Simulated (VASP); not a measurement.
BiO, 2 atoms in the cell. The structure is trigonal, space group R3m (No. 160). Conventional cell: a = 4.000 Å, b = 4.000 Å, c = 9.367 Å, α = 90.00°, β = 90.00°, γ = 120.00°. Around Bi (site symmetry 3m) lie 4 O at 2.41 to 2.44 Å. O (site symmetry 3m) is surrounded by 4 Bi at 2.41 to 2.44 Å. The cell comes from a database or a generator and needn't be the stable form of this composition.

| Quantity | Value |
| --- | --- |
| Program | VASP 6.6.1 |
| Task | relaxation of cell and atoms |
| Functional | PBE |
| Potentials or basis | VASP PAW PBE potentials, release 64 (Bi_d, O) |
| Cutoff | 600 eV |
| k mesh | 8 × 8 × 8 |
| Occupations | fermi-dirac, width 0.05 eV |
| Spin | no spin polarisation |
| Ladder | gaps |
| Further INCAR settings | ALGO = Normal; EDIFF = 1e-06; IBRION = 2; EDIFFG = -0.02; NSW = 60; ISIF = 3 |

Potentials or basis: VASP PAW PBE potentials, release 64 (Bi_d, O).

Launch:

```sh
$ cat potpaw_PBE.64/Bi_d/POTCAR potpaw_PBE.64/O/POTCAR > POTCAR
$ mpirun -np 1 vasp_std > vasp.out
```

Hardware: 1 thread of Intel(R) Xeon(R) Platinum 8375C CPU @ 2.90GHz (Ice Lake), on a shared host.

Q: How long does it take, and how much memory?

A: It took 51 s on 1 thread of Intel(R) Xeon(R) Platinum 8375C CPU @ 2.90GHz (Ice Lake) (shared host), peak memory 0.21 GiB. Counts: scf iterations 26, k points 65, ion steps 3.
